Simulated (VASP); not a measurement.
# LaIn (Pm-3m) in VASP: single point with BLYP+D3(BJ)

Aim: the single point of LaIn with BLYP+D3(BJ).

All numbers are computed with VASP 6.6.1; they aren't measurements. Logs are shortened: lines on timing, memory, paths and dates and some standing lists are left out, and cuts for length are marked.

## (1) The cell of the first run

It takes space group Pm-3m (No. 221, cubic). Conventional cell: a = 3.907 Å, b = 3.907 Å, c = 3.907 Å, α = 90.00°, β = 90.00°, γ = 90.00°. La (site symmetry m-3m) has 8 In at 3.38 Å and 6 La at 3.91 Å within 4.4 Å. Within 4.4 Å of In (site symmetry m-3m) lie 8 La at 3.38 Å and 6 In at 3.91 Å.

## (2) Single point, BLYP+D3(BJ)

INCAR

```
AGGAC = 1.0
AGGAX = 1.0
ALDAC = 0.0
ALDAX = 1.0
ALGO = All
EDIFF = 1E-6
ENCUT = 500
GGA = B5
GGA_COMPAT = False
ISEARCH = 1
ISIF = 2
ISMEAR = -1
IVDW = 12
KPAR = 4
LASPH = True
LCHARG = True
LMAXMIX = 6
LREAL = False
LVHAR = True
LWAVE = False
NBANDS = 19
NELM = 300
PREC = Accurate
SIGMA = 0.05
VDW_A1 = 0.4298
VDW_A2 = 4.2359
VDW_S6 = 1.0
VDW_S8 = 2.6996
```

KPOINTS

```
k-points
0
Gamma
  7 7 7
```

POSCAR

```
LaIn
1.0
    3.9067154752      0.0000000000      0.0000000000
    0.0000000000      3.9067154752      0.0000000000
    0.0000000000      0.0000000000      3.9067154752
La In
1 1
Direct
    0.5000000000      0.5000000000      0.5000000000
    0.0000000000      0.0000000000      0.0000000000
```

Potentials or basis: VASP PAW PBE potentials, release 64 (La, In_d).

Started as:

```console
cat potpaw_PBE.64/La/POTCAR potpaw_PBE.64/In_d/POTCAR > POTCAR
mpirun -np 4 vasp_std > vasp.out
```

OUTCAR:

```text
EDIFF = 1E-6
   ENCUT = 500
   GGA = B5
   ISIF = 2
   ISMEAR = -1
   IVDW = 12
   LASPH = True
   LREAL = False
   NELM = 300
   PREC = Accurate
 IVDW          = 12

 ion  position               nearest neighbor table
   1  0.500  0.500  0.500-   2 3.38   2 3.38   2 3.38   2 3.38   2 3.38   2 3.38   2 3.38   2 3.38

   2  0.000  0.000  0.000-   1 3.38   1 3.38   1 3.38   1 3.38   1 3.38   1 3.38   1 3.38   1 3.38

  LATTYP: Found a simple cubic cell.
 ALAT       =     3.9067154752

  Lattice vectors:

 A1 = (   3.9067154752,   0.0000000000,   0.0000000000)
 A2 = (   0.0000000000,   3.9067154752,   0.0000000000)
 A3 = (   0.0000000000,   0.0000000000,   3.9067154752)

Analysis of symmetry for initial positions (statically):
=====================================================================
 Subroutine PRICEL returns:
 Original cell was already a primitive cell.

 Routine SETGRP: Setting up the symmetry group for a
 simple cubic supercell.

 Subroutine GETGRP returns: Found 48 space group operations
 (whereof 48 operations were pure point group operations)
 out of a pool of 48 trial point group operations.

The static configuration has the point symmetry O_h .

Analysis of symmetry for dynamics (positions and initial velocities):
=====================================================================
 Subroutine PRICEL returns:
 Original cell was already a primitive cell.

 Routine SETGRP: Setting up the symmetry group for a
 simple cubic supercell.

 Subroutine GETGRP returns: Found 48 space group operations
 (whereof 48 operations were pure point group operations)
 out of a pool of 48 trial point group operations.

The dynamic configuration has the point symmetry O_h .

 Subroutine INISYM returns: Found 48 space group operations
 (whereof 48 operations are pure point group operations),
 and found     1 'primitive' translations

----------------------------------------------------------------------------------------

                                     Primitive cell

  volume of cell :      59.6260

  direct lattice vectors                    reciprocal lattice vectors
     3.906715475  0.000000000  0.000000000     0.255969498  0.000000000  0.000000000
     0.000000000  3.906715475  0.000000000     0.000000000  0.255969498  0.000000000
     0.000000000  0.000000000  3.906715475     0.000000000  0.000000000  0.255969498

  length of vectors
     3.906715475  3.906715475  3.906715475     0.255969498  0.255969498  0.255969498

  position of ions in fractional coordinates (direct lattice)
     0.500000000  0.500000000  0.500000000
     0.000000000  0.000000000  0.000000000

  ion indices of the primitive-cell ions
   primitive index   ion index
                 1           1
                 2           2

----------------------------------------------------------------------------------------

 KPOINTS: k-points

Automatic generation of k-mesh.
 Grid dimensions read from file:
 generate k-points for:    7    7    7

 Generating k-lattice:

  Cartesian coordinates                     Fractional coordinates (reciprocal lattice)
     0.036567071  0.000000000  0.000000000     0.142857143  0.000000000  0.000000000
     0.000000000  0.036567071  0.000000000     0.000000000  0.142857143  0.000000000
     0.000000000  0.000000000  0.036567071     0.000000000  0.000000000  0.142857143

  Length of vectors
     0.036567071  0.036567071  0.036567071

  Shift w.r.t. Gamma in fractional coordinates (k-lattice)
     0.000000000  0.000000000  0.000000000

 Subroutine IBZKPT returns following result:
 ===========================================

 Found     20 irreducible k-points:

 Following reciprocal coordinates:
            Coordinates               Weight
  0.000000  0.000000  0.000000      1.000000
  0.142857  0.000000  0.000000      6.000000
  0.285714  0.000000  0.000000      6.000000
  0.428571  0.000000  0.000000      6.000000
  0.142857  0.142857  0.000000     12.000000
  0.285714  0.142857  0.000000     24.000000
[... 12 lines left out ...]
  0.428571  0.428571  0.285714     24.000000
  0.428571  0.428571  0.428571      8.000000
   k-points           NKPTS =     20   k-points in BZ     NKDIM =     20   number of bands    NBANDS=     19
   number of dos      NEDOS =    301   number of ions     NIONS =      2
   total plane-waves  NPLWV =  21952
   dimension x,y,z NGX =    28 NGY =   28 NGZ =   28
   dimension x,y,z NGXF=    56 NGYF=   56 NGZF=   56
   ions per type =               1   1
   NGX,Y,Z   is equivalent  to a cutoff of  11.92, 11.92, 11.92 a.u.
   NGXF,Y,Z  is equivalent  to a cutoff of  23.83, 23.83, 23.83 a.u.
 SYSTEM =  unknown system
   PREC   = accura    normal or accurate (medium, high low for compatibility)
   ISTART =      0    job   : 0-new  1-cont  2-samecut
   ICHARG =      2    charge: 1-file 2-atom 10-const
   ISPIN  =      1    spin polarized calculation?
   LNONCOLLINEAR =      F non collinear calculations
   LSORBIT =      F    spin-orbit coupling
   LASPH  =      T    aspherical Exc in radial PAW
   ENCUT  =  500.0 eV  36.75 Ry    6.06 a.u.   7.12  7.12  7.12*2*pi/ulx,y,z
   NELM   =    300;   NELMIN=  2; NELMDL= -5     # of ELM steps
   EDIFF  = 0.1E-05   stopping-criterion for ELM
   LREAL  =      F    real-space projection
   EDIFFG = 0.1E-04   stopping-criterion for IOM
   NSW    =      0    number of steps for IOM
   IBRION =     -1    ionic relax: 0-MD 1-quasi-New 2-CG
   NFREE  =      0    steps in history (QN), initial steepest desc. (CG)
   ISIF   =      2    stress and relaxation
   ISYM   =      2    0-nonsym 1-usesym 2-fastsym
   POTIM  = 0.5000    time-step for ionic-motion
   TEBEG  =    0.0;   TEEND  =   0.0 temperature during run
   PSTRESS=    0.0 pullay stress
   NELECT =      24.0000    total number of electrons
   NUPDOWN=      -1.0000    fix difference up-down
   EMIN   =  10.00;   EMAX   =-10.00  energy-range for DOS
   EFERMI =   0.00;   METHOD = LEGACY
   ISMEAR =    -1;   SIGMA  =   0.05  broadening in eV -4-tet -1-fermi 0-gaus
   EFERMI_NEDOS =   21; number of points for ismear=-14 and -15
   IALGO  =     58    algorithm
   IMIX   =      4    mixing-type and parameters
     AMIX     =   0.40;   BMIX     =  1.00
     AMIX_MAG =   1.60;   BMIX_MAG =  1.00
  volume/ion in A,a.u.               =      29.81       201.19
  Fermi-wavevector in a.u.,A,eV,Ry     =   1.208742  2.284190 19.878877  1.461056
  Thomas-Fermi vector in A             =   2.344340
   LORBIT       =      0    0 simple, 1 ext, 2 COOP (PROOUT), +10 PAW based schemes
   GGA     = B5    functional components
   LHFCALC =     F    Hartree Fock is set to
   AEXX    =    0.0000 exact exchange contribution
   IVDW    =    12    specifies the selected vdW correction
   LEPSILON=     F    determine dielectric tensor
   LRPA    =     F    only Hartree local field effects (RPA)
 non-spin polarized calculation
  energy-cutoff  :      500.00
  volume of cell :       59.63
 maximum number of plane-waves:      1528
   NGX = 15   NGY = 15   NGZ = 15

 number of electron      23.9999996 magnetization

 Free energy of the ion-electron system (eV)
  ---------------------------------------------------
  ext. energy  EPLUGINS =         0.00000000
  ---------------------------------------------------
  free energy    TOTEN  =        -6.70709604 eV

  energy without entropy =       -6.69759039  energy(sigma->0) =       -6.70234321

 E-fermi :   8.7754     XC(G=0):  -9.5296

 val. band max:        8.6776755073   @ k =   0.4286   0.4286   0.2857
 cond. band min:       8.8189084104   @ k =   0.4286   0.0000   0.0000
 fundamental gap:      0.1412329031
 Fermi energy:         8.7754112207

 k-point     1 :       0.0000    0.0000    0.0000
  band No.  band energies     occupation
      1     -24.1686      2.00000
      2      -7.6554      2.00000
      3      -7.6554      2.00000
      4      -7.6554      2.00000
      5      -5.4591      2.00000
      6      -5.4591      2.00000
[... 11 lines left out ...]
     18      10.3773      0.00000
     19      10.5705      0.00000

 k-point     2 :       0.1429    0.0000    0.0000
  band No.  band energies     occupation
      1     -24.1606      2.00000
      2      -7.7793      2.00000
      3      -7.6539      2.00000
      4      -7.6539      2.00000
      5      -5.4573      2.00000
      6      -5.4363      2.00000
[... 11 lines left out ...]
     18      10.3870      0.00000
     19      10.5631      0.00000

 k-point     3 :       0.2857    0.0000    0.0000
  band No.  band energies     occupation
      1     -24.1427      2.00000
      2      -8.0417      2.00000
      3      -7.6509      2.00000
      4      -7.6509      2.00000
      5      -5.4532      2.00000
      6      -5.4057      2.00000
[... 11 lines left out ...]
     18      10.4133      0.00000
     19      10.5477      0.00000

 k-point     4 :       0.4286    0.0000    0.0000
  band No.  band energies     occupation
      1     -24.1282      2.00000
      2      -8.2385      2.00000
      3      -7.6485      2.00000
      4      -7.6485      2.00000
      5      -5.4499      2.00000
      6      -5.4040      2.00000
[... 11 lines left out ...]
     18      10.5279      0.00000
     19      10.5750      0.00000

 k-point     5 :       0.1429    0.1429    0.0000
  band No.  band energies     occupation
      1     -24.1528      2.00000
      2      -7.7911      2.00000
      3      -7.7533      2.00000
      4      -7.6492      2.00000
      5      -5.4466      2.00000
      6      -5.4253      2.00000
[... 11 lines left out ...]
     18      10.4056      0.00000
     19      10.5551      0.00000

 k-point     6 :       0.2857    0.1429    0.0000
  band No.  band energies     occupation
      1     -24.1351      2.00000
      2      -8.0262      2.00000
      3      -7.7547      2.00000
      4      -7.6387      2.00000
      5      -5.4410      2.00000
      6      -5.4160      2.00000
[... 11 lines left out ...]
     18      10.4309      0.00000
     19      10.5447      0.00000

 k-point     7 :       0.4286    0.1429    0.0000
  band No.  band energies     occupation
      1     -24.1208      2.00000
      2      -8.2149      2.00000
      3      -7.7441      2.00000
      4      -7.6304      2.00000
      5      -5.4381      2.00000
      6      -5.4118      2.00000
[... 11 lines left out ...]
     18      10.4575      0.00000
     19      10.6509      0.00000

 k-point     8 :       0.2857    0.2857    0.0000
  band No.  band energies     occupation
      1     -24.1179      2.00000
      2      -8.0120      2.00000
      3      -7.9584      2.00000
      4      -7.6111      2.00000
      5      -5.4287      2.00000
      6      -5.4276      2.00000
[... 168 lines left out ...]
 k-point    16 :       0.4286    0.4286    0.1429
  band No.  band energies     occupation
      1     -24.0830      2.00000
      2      -8.1166      2.00000
      3      -8.1096      2.00000
      4      -7.6714      2.00000
      5      -5.4471      2.00000
      6      -5.4208      2.00000
[... 11 lines left out ...]
     18      10.6103      0.00000
     19      10.6660      0.00000

 k-point    17 :       0.2857    0.2857    0.2857
  band No.  band energies     occupation
      1     -24.0934      2.00000
      2      -7.9514      2.00000
      3      -7.9514      2.00000
      4      -7.9476      2.00000
      5      -5.4422      2.00000
      6      -5.3863      2.00000
[... 11 lines left out ...]
     18      10.6139      0.00000
     19      10.6212      0.00000

 k-point    18 :       0.4286    0.2857    0.2857
  band No.  band energies     occupation
      1     -24.0798      2.00000
      2      -8.1256      2.00000
      3      -7.9477      2.00000
      4      -7.9131      2.00000
      5      -5.4400      2.00000
      6      -5.3956      2.00000
[... 11 lines left out ...]
     18      10.5955      0.00000
     19      10.6500      0.00000

 k-point    19 :       0.4286    0.4286    0.2857
  band No.  band energies     occupation
      1     -24.0663      2.00000
      2      -8.1067      2.00000
      3      -8.1065      2.00000
      4      -7.9173      2.00000
      5      -5.4084      2.00000
      6      -5.3766      2.00000
[... 11 lines left out ...]
     18      10.6080      0.00000
     19      10.6393      0.00000

 k-point    20 :       0.4286    0.4286    0.4286
  band No.  band energies     occupation
      1     -24.0528      2.00000
      2      -8.1042      2.00000
      3      -8.1042      2.00000
      4      -8.0953      2.00000
      5      -5.3633      2.00000
      6      -5.3391      2.00000
[... 11 lines left out ...]
     18      10.6192      0.00000
     19      10.6197      0.00000

------------------------ aborting loop because EDIFF is reached ----------------------------------------

 Edisp (eV)   -1.97640

 E8    (eV) :    -1.5869

  FORCE on cell =-STRESS in cart. coord.  units (eV):
  Direction    XX          YY          ZZ          XY          YZ          ZX
  --------------------------------------------------------------------------------------
  -------------------------------------------------------------------------------------
  Total      -0.01659    -0.01659    -0.01659     0.00000     0.00000    -0.00000
  in kB      -0.44578    -0.44578    -0.44578     0.00000     0.00000    -0.00000
  external pressure =       -0.45 kB  Pullay stress =        0.00 kB

 VOLUME and BASIS-vectors are now :
 -----------------------------------------------------------------------------
  energy-cutoff  :      500.00
  volume of cell :       59.63
      direct lattice vectors                 reciprocal lattice vectors
     3.906715475  0.000000000  0.000000000     0.255969498  0.000000000  0.000000000
     0.000000000  3.906715475  0.000000000     0.000000000  0.255969498  0.000000000
     0.000000000  0.000000000  3.906715475     0.000000000  0.000000000  0.255969498

 POSITION                                       TOTAL-FORCE (eV/Angst)
 -----------------------------------------------------------------------------------
      1.95336      1.95336      1.95336         0.000000      0.000000      0.000000
      0.00000      0.00000      0.00000         0.000000      0.000000      0.000000
 -----------------------------------------------------------------------------------
    total drift:                               -0.000000      0.000000      0.000000

  FREE ENERGIE OF THE ION-ELECTRON SYSTEM (eV)
  ---------------------------------------------------
  free  energy   TOTEN  =        -8.6834925380 eV

  energy  without entropy=       -8.6739839145  energy(sigma->0) =       -8.67873823
```

Run time: 82 s. Hardware: 4 MPI ranks of Intel Xeon Platinum 8259CL at 2.50GHz (Skylake/Cascade Lake), shared host; peak memory 0.19 GiB.

Results:

- Free energy: -8.6835 eV
- Pressure: 0.0 GPa
- Band gap on the k mesh: zero (bands 12 and 13 overlap by 1.53 eV)
- Dispersion energy per atom: -0.988 eV

Caveat: the PAW data sets were made with another functional, which shifts forces and pressure a little; spin-orbit coupling is left out, which moves the levels of the heavy elements.

The gap in the log of VASP goes by the Fermi energy; the results here count the filled bands.